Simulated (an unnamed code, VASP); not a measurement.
# Cross-check of VN between VASP and the unnamed code

Aim: how closely do two programs agree when they are given the same cell, functional and k mesh?

Main program and level: unnamed code; plane waves, with VASP 6.6.1 beside it; single point at PBEsol.

## Step 1: Set-up

It takes space group Fm-3m (No. 225, cubic). Conventional cell: a = 4.133 Å, b = 4.133 Å, c = 4.133 Å, α = 90.00°, β = 90.00°, γ = 90.00°. V has 6 N at 2.07 Å nearest. Nearest to N lie 6 V at 2.07 Å. Farther neighbours and most contacts between anions are not listed.

Structure file:

```cif
data_structure
_symmetry_space_group_name_H-M 'P 1'
_symmetry_Int_Tables_number 1
_cell_length_a 2.9223
_cell_length_b 2.9223
_cell_length_c 2.9223
_cell_angle_alpha 60.000
_cell_angle_beta 60.000
_cell_angle_gamma 60.000
_cell_volume 17.65
loop_
_atom_site_label
_atom_site_type_symbol
_atom_site_fract_x
_atom_site_fract_y
_atom_site_fract_z
_atom_site_occupancy
V1 V 0.50000 0.50000 0.50000 1
N2 N 0.00000 0.00000 0.00000 1
```

## Step 2: unnamed code: single point, PBEsol

The unnamed code runs on its default PAW (the set named soft_2) files.

A single point gives forces, pressure and levels at one fixed geometry, so differences don't come from the geometry; what else differs is listed under the comparison.

File input.yaml:

```yaml
crystal:
  lattice:
    - [0.0, 2.0664, 2.0664]
    - [2.0664, 0.0, 2.0664]
    - [2.0664, 2.0664, 0.0]
  atoms:
    - { symbol: V, position: [0.5, 0.5, 0.5], spin: 2.0 }
    - { symbol: "N", position: [0.0, 0.0, 0.0] }
hamiltonian:
  xc: pbesol
  pseudopotentials: { kind: paw }
magnetization:
  spin_polarized: true
kpoints:
  mp_grid: { grid: [8, 8, 8] }
scf:
  occupations: { method: gaussian, width: 0.05 }
  n_extra_bands: 7
output:
  forces: true
  stress: true
  eigenvalues: true
```

Run with:

```bash
$ dft run input.yaml --threads 2 --pin off --max-ram 4608MiB --backend cpu --events-out ev --progress --plain --runs-dir out
```

Numbers of over 12 decimals in the logs are rounded to 6 here.

What it wrote:

```text
scf.n_extra_bands = 7 over 9 filled bands (N_el = 18.0): the run solves 16 bands
Engine: dft, aarch64-unknown-linux-gnu
Pseudopotentials: kind: paw
Pseudopotential: V, paw, valence charge 13, recommended cutoff 420 eV (normal), V.paw
Pseudopotential: N, paw, valence charge 5, recommended cutoff 420 eV (normal), N.paw
Functional definition: PBEsol
  exchange = pbesol_x
  correlation = pbesol_c
Crystal: 2 atoms, lattice volume = 17.647 Å³
Basis set: ecut = 420 eV, 331 PW (Γ), exchange–correlation on 40×40×40 points (8 copies of the dense FFT grid, shifted against one another)
Bands: 16, of which v1, the nominal top of the filled ones, is band 9 counted from 1 (8 counted from 0)
Symmetry: 48 space group operations
Space group: Fm-3m (ITA 225), of the structure as read, at distance tolerance 2.6e-5 Å
Magnetic group: BNS 225.116 (UNI 1618), of the structure as read, at distance tolerance 2.6e-5 Å
k-points: 29 of 512
Non-local potential: V, projectors of the file, l = 0: 3, l = 1: 2, l = 2: 3, l = 3: 1
Non-local potential: N, projectors of the file, l = 0: 2, l = 1: 2, l = 2: 1
PAW form: soft (Blöchl's): semilocal exchange-correlation on the pseudo side does not see the compensation charge
PAW frozen core: V, regenerated for the run's functional, and the local potential with it (the file was generated under x = pbe(κ = 0.804, μ = 0.219515), c = pbe(β = 0.066725))
PAW frozen core: N, regenerated for the run's functional, and the local potential with it (the file was generated under x = pbe(κ = 0.804, μ = 0.219515), c = pbe(β = 0.066725))
PAW one-centre angular grid: V, 590 points (default); XC on 64 Gauss nodes
PAW one-centre angular grid: N, 110 points (default); XC on 64 Gauss nodes
Initial density: superposition of atomic densities (chi_scale 0.1, normalization cell, long waves kept (reshape's long-wave potential 0.00 eV rms))
Starting moments: Σ|m| = 2 μB on 1 of 2 sites
Initial wavefunctions: pseudopotential atomic-orbital guess
Functional: x = pbesol(κ = 0.804, μ = 0.123457), c = pbesol(β = 0.046)
SCF iter   1: F=—  HF=-3267.039999 eV  |F-HF|=—  |Δ(HF+E_count)|=         —  Δρ=1.44e-1 (↑1.44e-1 ↓8.02e-2)  dr2=1.97e0  dr2_m=1.80e0  M=0.363 μB ∫|m|=0.390 μB  β_m=0.30  ethr=3.10e-3  ⟨swp⟩=4.4  Hψ=4079  notcnv=0
Mixer restart at iter 1: flushing history
preconditioner: auto → none  [insulator: Δε(μ)=0.052 eV  Ē_g=13.855 eV  σ=0.050 eV  W_gap=0.53  n_scr=8 (ndim 8)  ℏωp=28.0 eV  f_vac=0.000  D(μ)=1.10/eV (n_scr^D=14)  ε∞_Penn≈5.1]
SCF iter   2: F=—  HF=-3265.706065 eV  |F-HF|=—  |Δ(HF+E_count)|=    1.33e0  Δρ=7.99e-2 (↑6.62e-2 ↓7.99e-2)  dr2=1.25e-1  dr2_m=8.05e-1  M=0.391 μB ∫|m|=0.417 μB  β_m=0.37  ethr=3.10e-3  ⟨swp⟩=2.8  Hψ=2073  notcnv=0  defer=130
SCF iter   3: F=—  HF=-3265.895186 eV  |F-HF|=—  |Δ(HF+E_count)|=   1.89e-1  Δρ=4.83e-2 (↑4.48e-2 ↓4.83e-2)  dr2=1.67e-2  dr2_m=3.41e-1  M=0.342 μB ∫|m|=0.365 μB  β_m=0.64  ethr=6.95e-4  ⟨swp⟩=2.5  Hψ=1673  notcnv=0  defer=127
SCF iter   4: F=—  HF=-3266.058676 eV  |F-HF|=—  |Δ(HF+E_count)|=   1.63e-1  Δρ=8.20e-3 (↑6.43e-3 ↓8.20e-3)  dr2=4.88e-3  dr2_m=7.71e-3  M=0.192 μB ∫|m|=0.198 μB  β_m=0.78  ethr=9.28e-5  ⟨swp⟩=2.3  Hψ=1793  notcnv=0  defer=127
SCF iter   5: F=—  HF=-3266.057453 eV  |F-HF|=—  |Δ(HF+E_count)|=   1.22e-3  Δρ=2.45e-3 (↑2.45e-3 ↓1.60e-3)  dr2=2.42e-3  dr2_m=6.80e-5  M=0.158 μB ∫|m|=0.158 μB  β_m=0.76  ethr=2.71e-5  ⟨swp⟩=2.1  Hψ=1627  notcnv=0  defer=129
SCF iter   6: F=—  HF=-3266.058010 eV  |F-HF|=—  |Δ(HF+E_count)|=   5.57e-4  Δρ=9.48e-4 (↑9.48e-4 ↓8.94e-4)  dr2=5.70e-4  dr2_m=1.33e-5  M=0.157 μB ∫|m|=0.157 μB  β_m=0.81  ethr=1.35e-5  ⟨swp⟩=1.7  Hψ=1065  notcnv=0  defer=128
SCF iter   7: F=—  HF=-3266.058146 eV  |F-HF|=—  |Δ(HF+E_count)|=   1.36e-4  Δρ=3.32e-4 (↑3.01e-4 ↓3.32e-4)  dr2=3.23e-7  dr2_m=1.61e-5  M=0.159 μB ∫|m|=0.159 μB  β_m=0.90  ethr=3.17e-6  ⟨swp⟩=2.4  Hψ=1308  notcnv=0  defer=127
SCF iter   8: F=—  HF=-3266.058139 eV  |F-HF|=—  |Δ(HF+E_count)|=   6.50e-6  Δρ=2.49e-5 (↑2.43e-5 ↓2.49e-5)  dr2=2.49e-7  dr2_m=4.77e-8  M=0.157 μB ∫|m|=0.157 μB  β_m=0.95  ethr=1.79e-9  ⟨swp⟩=2.0  Hψ=1506  notcnv=0  defer=128
SCF iter   9: F=—  HF=-3266.058140 eV  |F-HF|=—  |Δ(HF+E_count)|=   4.44e-8  Δρ=5.75e-6 (↑3.46e-6 ↓5.75e-6)  dr2=6.71e-9  dr2_m=2.09e-9  M=0.157 μB ∫|m|=0.157 μB  β_m=0.98  ethr=1.38e-9  ⟨swp⟩=2.6  Hψ=1328  notcnv=0  defer=128
SCF iter  10: F=—  HF=-3266.058140 eV  |F-HF|=—  |Δ(HF+E_count)|=  3.13e-10  Δρ=1.47e-6 (↑9.06e-7 ↓1.47e-6)  dr2=9.38e-10  dr2_m=4.25e-11  M=0.157 μB ∫|m|=0.157 μB  β_m=0.99  ethr=3.73e-11  ⟨swp⟩=1.9  Hψ=1093  notcnv=0  defer=128
SCF iter  11: F=-3266.058140 eV  HF=-3266.058140 eV  |F-HF|=1.36e-12  |Δ(HF+E_count)|=  1.37e-10  Δρ=8.92e-8 (↑4.24e-8 ↓8.92e-8)  dr2=2.26e-12  dr2_m=3.02e-13  M=0.157 μB ∫|m|=0.157 μB  ethr=5.21e-12  ⟨swp⟩=4.3  Hψ=3260  notcnv=0
SCF 1 converged in 11 iterations: F = -3266.058140 eV  dr2 = 2.26e-12
  greatest PAW one-centre occupation: 1.000 electrons in one spin orbital (limit 2), on the V atom at site 0 (counted from 0), in its partial waves of l = 0
SCF converged after 11 iterations
Magnetization: 0.1572 μB (9.0786 up, 8.9214 down)
Absolute magnetization: 0.1572 μB (∫|ρ↑−ρ↓|, with the PAW one-centre terms)
Spin contamination: 0.0001 ħ² per cell (⟨S²⟩ above its minimum at these occupations)
Per-site moments (μB) at R_I (Å): [(0.120151, 0.85239), (0.00565082, 0.85239)]
Free energy (F): -3266.058140 eV
Harris-Foulkes:  -3266.058140 eV  (|F-HF|=1.36e-12)
Internal energy: -3266.054722 eV  (E = F + TS)
E sigma→0 (E₀):  -3266.056431 eV
Entropy (-TS):   -0.003418 eV (-1.709 meV/atom)
Fermi energy:    18.194291 eV
--- Per-component energies (eV) ---
  E_band       = -106.918087
  E_kinetic    = 468.075228
  E_local      = -962.270803  (includes V_loc(G=0)·N_el)
  E_nonlocal   = -0.044629
  E_hartree    = 422.307530
  E_xc         = -189.932626
  E_vxc        = -242.168328  (∫ρ·V_xc dr)
  E_paw        = -1208.020620  (= ΣΔE_a)
  E_vpaw       = -215.124918  (= ΣTr[D̂ρ^β])
  E_aug_tail   = 0.000339  (compensation charges beyond the density's cutoff)
  E_ewald      = -1796.346919
  E_core_change = 0.177778  (= ΣΔE_core)
  E_smearing   = -0.003418  (= −TS)
  E_closure    = -0.000000  (closes the sum)
  Σ components = -3266.058140   (vs F -3266.058140, Δ=0.00e0)
--- Forces (eV/Å), atoms counted from 1 ---
  atom   1  V      0.00000000     0.00000000     0.00000000
  atom   2  N     -0.00000000     0.00000000     0.00000000
  max |Σ_I F_I| component: 5.76e-29 eV/Å
--- Stress (GPa, compression-positive) ---
      -13.626476      -0.000000       0.000000
       -0.000000     -13.626476       0.000000
        0.000000       0.000000     -13.626476
  P = ⅓ Tr σ = -13.6265 GPa (-136.265 kbar)
--- Band table (eV; the first three rows and the last of 58) ---
  k-point 0 ↑: bands = [... 5 lower, 15.9627, 15.9627, 15.9627, 16.5639, 16.5639, 16.5639, 17.6263, 17.6263, ... 3 higher]
  k-point 1 ↑: bands = [... 5 lower, 14.3232, 14.6888, 14.6888, 16.9214, 16.9214, 17.3815, 19.0104, 19.0104, ... 3 higher]
  k-point 2 ↑: bands = [... 5 lower, 12.0519, 13.2921, 13.2921, 17.5923, 17.5923, 18.1083, 20.9494, 20.9494, ... 3 higher]
  k-point 28 ↓: bands = [... 5 lower, 11.9654, 11.9654, 12.2357, 18.3608, 18.3608, 19.4722, 20.3472, 21.0448, ... 3 higher]
```

Wall time 1.8 s (2 threads of Arm Neoverse V1, shared host); peak memory 0.28 GiB.

In the SCF lines HF is the Harris–Foulkes energy and dr2 the Hartree energy of the density residual, in eV; the loop may stop once dr2 is under the threshold and the program's other checks hold. Hψ counts applications of the Hamiltonian.

The run ends at a pressure of -13.63 GPa.

## Step 3: VASP: single point, PBEsol

The same cell, functional, mesh and smearing now go to VASP, with its own data sets and cutoff.

Lines of VASP's logs that name or quote its potential files are left out.

File INCAR:

```
SYSTEM = VN
PREC = Accurate
ENCUT = 520
EDIFF = 1E-05
NELM = 100
ISMEAR = 0
SIGMA = 0.05
LREAL = .FALSE.
ALGO = Normal
GGA = PS
NBANDS = 18
ISPIN = 2
MAGMOM = 2 0
LASPH = .TRUE.
LMAXMIX = 4
LORBIT = 11
LWAVE = .FALSE.
LCHARG = .FALSE.
KPAR = 4
```

File POSCAR:

```
VN
1.0
    0.0000000000      2.0664000000      2.0664000000
    2.0664000000      0.0000000000      2.0664000000
    2.0664000000      2.0664000000      0.0000000000
V N
1 1
Direct
    0.5000000000      0.5000000000      0.5000000000
    0.0000000000      0.0000000000      0.0000000000
```

File KPOINTS:

```
Automatic mesh
0
Gamma
8 8 8
0 0 0
```

Potentials, in the order of the species: V_sv and N (PBE family, release 64).

Run with:

```bash
$ mpirun -np 4 vasp_std
```

What it wrote:

```text
[banner, memory and clock lines left out]
running    4 mpi-ranks, on    1 nodes
 distrk:  each k-point on    1 cores,    4 groups
 distr:  one band on    1 cores,    1 groups

 POSCAR found type information on POSCAR V N
 POSCAR found :  2 types and       2 ions
|                                                                             |
|               ----> ADVICE to this user running VASP <----                  |
|                                                                             |
|     You enforced a specific xc type in the INCAR file but a different       |
|     [... a line on the potential file left out ...]
|     I HOPE YOU KNOW WHAT YOU ARE DOING!                                     |
|                                                                             |

 LDA part: xc-table for (Slater+PW92), standard interpolation
 POSCAR, INCAR and KPOINTS ok, starting setup
 FFT: planning ... GRIDC
 FFT: planning ... GRID_SOFT
 FFT: planning ... GRID
 WAVECAR not read
 entering main loop
       N       E                     dE             d eps       ncg     rms          rms(c)
DAV:   1     0.161064381158E+03    0.16106E+03   -0.10642E+04  2088   0.117E+03
DAV:   2    -0.197349688515E+02   -0.18080E+03   -0.17283E+03  2210   0.354E+02
DAV:   3    -0.251851678963E+02   -0.54502E+01   -0.53956E+01  2210   0.661E+01
DAV:   4    -0.252161113148E+02   -0.30943E-01   -0.30937E-01  2222   0.538E+00
DAV:   5    -0.252163015772E+02   -0.19026E-03   -0.19026E-03  2196   0.407E-01    0.313E+01
DAV:   6    -0.215338625700E+02    0.36824E+01   -0.16244E+01  2540   0.518E+01    0.964E+00
DAV:   7    -0.206863750432E+02    0.84749E+00   -0.54364E+00  2184   0.253E+01    0.977E+00
DAV:   8    -0.205394234304E+02    0.14695E+00   -0.61343E-01  2112   0.949E+00    0.159E+00
DAV:   9    -0.205327894776E+02    0.66340E-02   -0.35166E-02  2172   0.201E+00    0.730E-01
DAV:  10    -0.205310899086E+02    0.16996E-02   -0.45951E-03  2248   0.753E-01    0.361E-01
DAV:  11    -0.205304343044E+02    0.65560E-03   -0.11740E-03  2136   0.429E-01    0.151E-01
DAV:  12    -0.205303775574E+02    0.56747E-04   -0.23850E-04  2150   0.172E-01    0.451E-02
DAV:  13    -0.205303791401E+02   -0.15827E-05   -0.14871E-05  1800   0.380E-02
   1 F= -.20530379E+02 E0= -.20528672E+02  d E =-.341401E-02  mag=     0.1545
```

From OUTCAR (step 3):

```text
ion  position               nearest neighbor table
   1  0.500  0.500  0.500-   2 2.07   2 2.07   2 2.07   2 2.07   2 2.07   2 2.07
   2  0.000  0.000  0.000-   1 2.07   1 2.07   1 2.07   1 2.07   1 2.07   1 2.07

  LATTYP: Found a face centered cubic cell.
 ALAT       =     4.1328000000

 Subroutine GETGRP returns: Found 48 space group operations
 (whereof 48 operations were pure point group operations)

The static configuration has the point symmetry O_h .

 Found     29 irreducible k-points:

   k-points           NKPTS =     29   k-points in BZ     NKDIM =     29   number of bands    NBANDS=     18

   dimension x,y,z NGX =    24 NGY =   24 NGZ =   24
   dimension x,y,z NGXF=    48 NGYF=   48 NGZF=   48

   ENCUT  =  520.0 eV  38.22 Ry    6.18 a.u.   5.43  5.43  5.43*2*pi/ulx,y,z

   NELECT =      18.0000    total number of electrons

 k-points in reciprocal lattice and weights: Automatic mesh
   0.00000000  0.00000000  0.00000000       0.002
   0.12500000  0.00000000  0.00000000       0.016
   0.25000000  0.00000000  0.00000000       0.016
   0.37500000  0.00000000  0.00000000       0.016
   0.50000000  0.00000000  0.00000000       0.008
   0.12500000  0.12500000  0.00000000       0.012
   0.25000000  0.12500000  0.00000000       0.047
   0.37500000  0.12500000  0.00000000       0.047
   0.50000000  0.12500000  0.00000000       0.047
[...]
-0.37500000  0.50000000  0.12500000       0.023
  -0.25000000  0.50000000  0.25000000       0.012

 average (electrostatic) potential at core
       1 -69.6940       2 -58.2489

 E-fermi :  11.7388

 spin component 1
 k-point     1 :       0.0000    0.0000    0.0000
  band No.  band energies     occupation
    ...
      9      10.1115      1.00000
     10      10.1115      1.00000
     11      10.1115      1.00000
     12      11.1675      1.00000
     13      11.1675      1.00000
     14      17.5379      0.00000
     15      25.5576      0.00000
     16      31.3920      0.00000
     17      31.3920      0.00000
     18      31.3920      0.00000

 k-point     2 :       0.1250    0.0000    0.0000
  band No.  band energies     occupation
    ...
      7       8.2414      1.00000
      8       8.2414      1.00000
      9      10.4679      1.00000
     10      10.4679      1.00000
     11      10.9279      1.00000
     12      12.5522      0.00000
     13      12.5522      0.00000
     14      18.2902      0.00000
     15      25.3790      0.00000
     16      30.9594      0.00000
    ...

 k-point     3 :       0.2500    0.0000    0.0000
  band No.  band energies     occupation
    ...
      7       6.8496      1.00000
      8       6.8496      1.00000
      9      11.1374      1.00000
     10      11.1374      1.00000
     11      11.6539      0.99187
     12      14.4917      0.00000
     13      14.4917      0.00000
     14      19.3403      0.00000
     15      24.6294      0.00000
     16      29.2337      0.00000
    ...

 k-point     4 :       0.3750    0.0000    0.0000
  band No.  band energies     occupation
    ...
      4     -27.3208      1.00000
      5      -3.9705      1.00000
      6       3.6590      1.00000
      7       5.9485      1.00000
      8       5.9485      1.00000
      9      11.8859      0.00002
     10      11.8859      0.00002
     11      12.5268      0.00000
     12      16.0281      0.00000
     13      16.0281      0.00000
    ...

 k-point     5 :       0.5000    0.0000    0.0000
  band No.  band energies     occupation
    ...
      4     -27.3276      1.00000
      5      -3.4283      1.00000
      6       2.8119      1.00000
      7       5.6392      1.00000
      8       5.6392      1.00000
      9      12.2294      0.00000
     10      12.2294      0.00000
     11      13.1063      0.00000
     12      16.6410      0.00000
     13      16.6410      0.00000
    ...

 k-point     6 :       0.1250    0.1250    0.0000
  band No.  band energies     occupation
    ...
      8       8.5690      1.00000
      9       9.7133      1.00000
     10      11.3014      1.00000
     11      11.4079      1.00000
     12      11.4079      1.00000
     13      13.1652      0.00000
     14      18.6695      0.00000
     15      25.5198      0.00000
     16      30.3972      0.00000
     17      30.3972      0.00000
    ...

  Total       -1.4283355     -1.4283355     -1.4283355      0.0000000     -0.0000000      0.0000000
  in kB     -129.6784000   -129.6784000   -129.6784000      0.0000000     -0.0000000      0.0000000
  external PRESSURE =    -129.6784000 kB  Pullay stress =       0.0000000 kB

  energy-cutoff  :      520.00
  volume of cell :       17.65
      direct lattice vectors                 reciprocal lattice vectors
     0.000000000  2.066400000  2.066400000    -0.241966705  0.241966705  0.241966705
     2.066400000  0.000000000  2.066400000     0.241966705 -0.241966705  0.241966705
     2.066400000  2.066400000  0.000000000     0.241966705  0.241966705 -0.241966705

 POSITION                                       TOTAL-FORCE (eV/Angst)
 -----------------------------------------------------------------------------------
      2.06640      2.06640      2.06640        -0.000000     -0.000000     -0.000000
      0.00000      0.00000      0.00000         0.000000      0.000000      0.000000
 -----------------------------------------------------------------------------------
    total drift:                                0.000000     -0.000000      0.000000

  FREE ENERGIE OF THE ION-ELECTRON SYSTEM (eV)
  ---------------------------------------------------
  free  energy   TOTEN  =       -20.5303791401 eV

  energy  without entropy=      -20.5269651285  energy(sigma->0) =      -20.52867213

 total charge
# of ion       s       p       d       tot
------------------------------------------
    1        2.239   6.278   3.148  11.665
    2        1.236   2.493   0.000   3.729
--------------------------------------------------
tot          3.475   8.771   3.148  15.394

 magnetization (x)
# of ion       s       p       d       tot
------------------------------------------
    1        0.001   0.001   0.138   0.140
    2        0.001   0.003   0.000   0.004
--------------------------------------------------
tot          0.002   0.004   0.138   0.143

[... 6 further parts left out ...]
```

The k-mesh is coarse for a metal.

The run ends at a pressure of -12.97 GPa.

## Step 4: Differences

Known differences besides the potentials themselves: the cutoff is 420 eV in the unnamed code and 520 eV in VASP; the unnamed code makes its cores anew for this functional, VASP keeps those of its PBE data sets; site moments are counted in spheres of each program's own size. Total energies have different zeros and are not compared.

Both answers:

```
                                        quantity  unnamed   VASP  difference
                                  pressure (GPa)  -13.63  -12.97       -0.66
pressure without the unnamed code's Pulay correction (GPa)  -14.20  -12.97       -1.23
                               total moment (μB)    0.16    0.15        0.00
                               moment on V1 (μB)    0.12    0.14       -0.02
```

The unnamed code's pressure holds a Pulay correction of 0.57 GPa; VASP's holds none.

## Step 5: What came out

| Item | Value |
| --- | --- |
| difference in total moment (single point, PBEsol) | 0.0027 μB |
| difference in pressure (single point, PBEsol) | -0.66 GPa |

In words: The difference in pressure is -0.66 GPa (single point, PBEsol), within the 1 GPa picked in this series as the mark of a large difference. How closely two codes agree says nothing of how well the functional describes the real material.

[Lines on the potential files, build, host, timing and source positions are cut from VASP's logs without a mark.]

[Logs are printed without paths, hosts, clocks, repeated set-up lines and the standing remarks that a program may print on its own settings, such as how far it seeks lower states.]

[Hosts, paths, dates, database ids (printed as entryN), source tags and the programs' standing remarks are cut or masked in the printed files.]
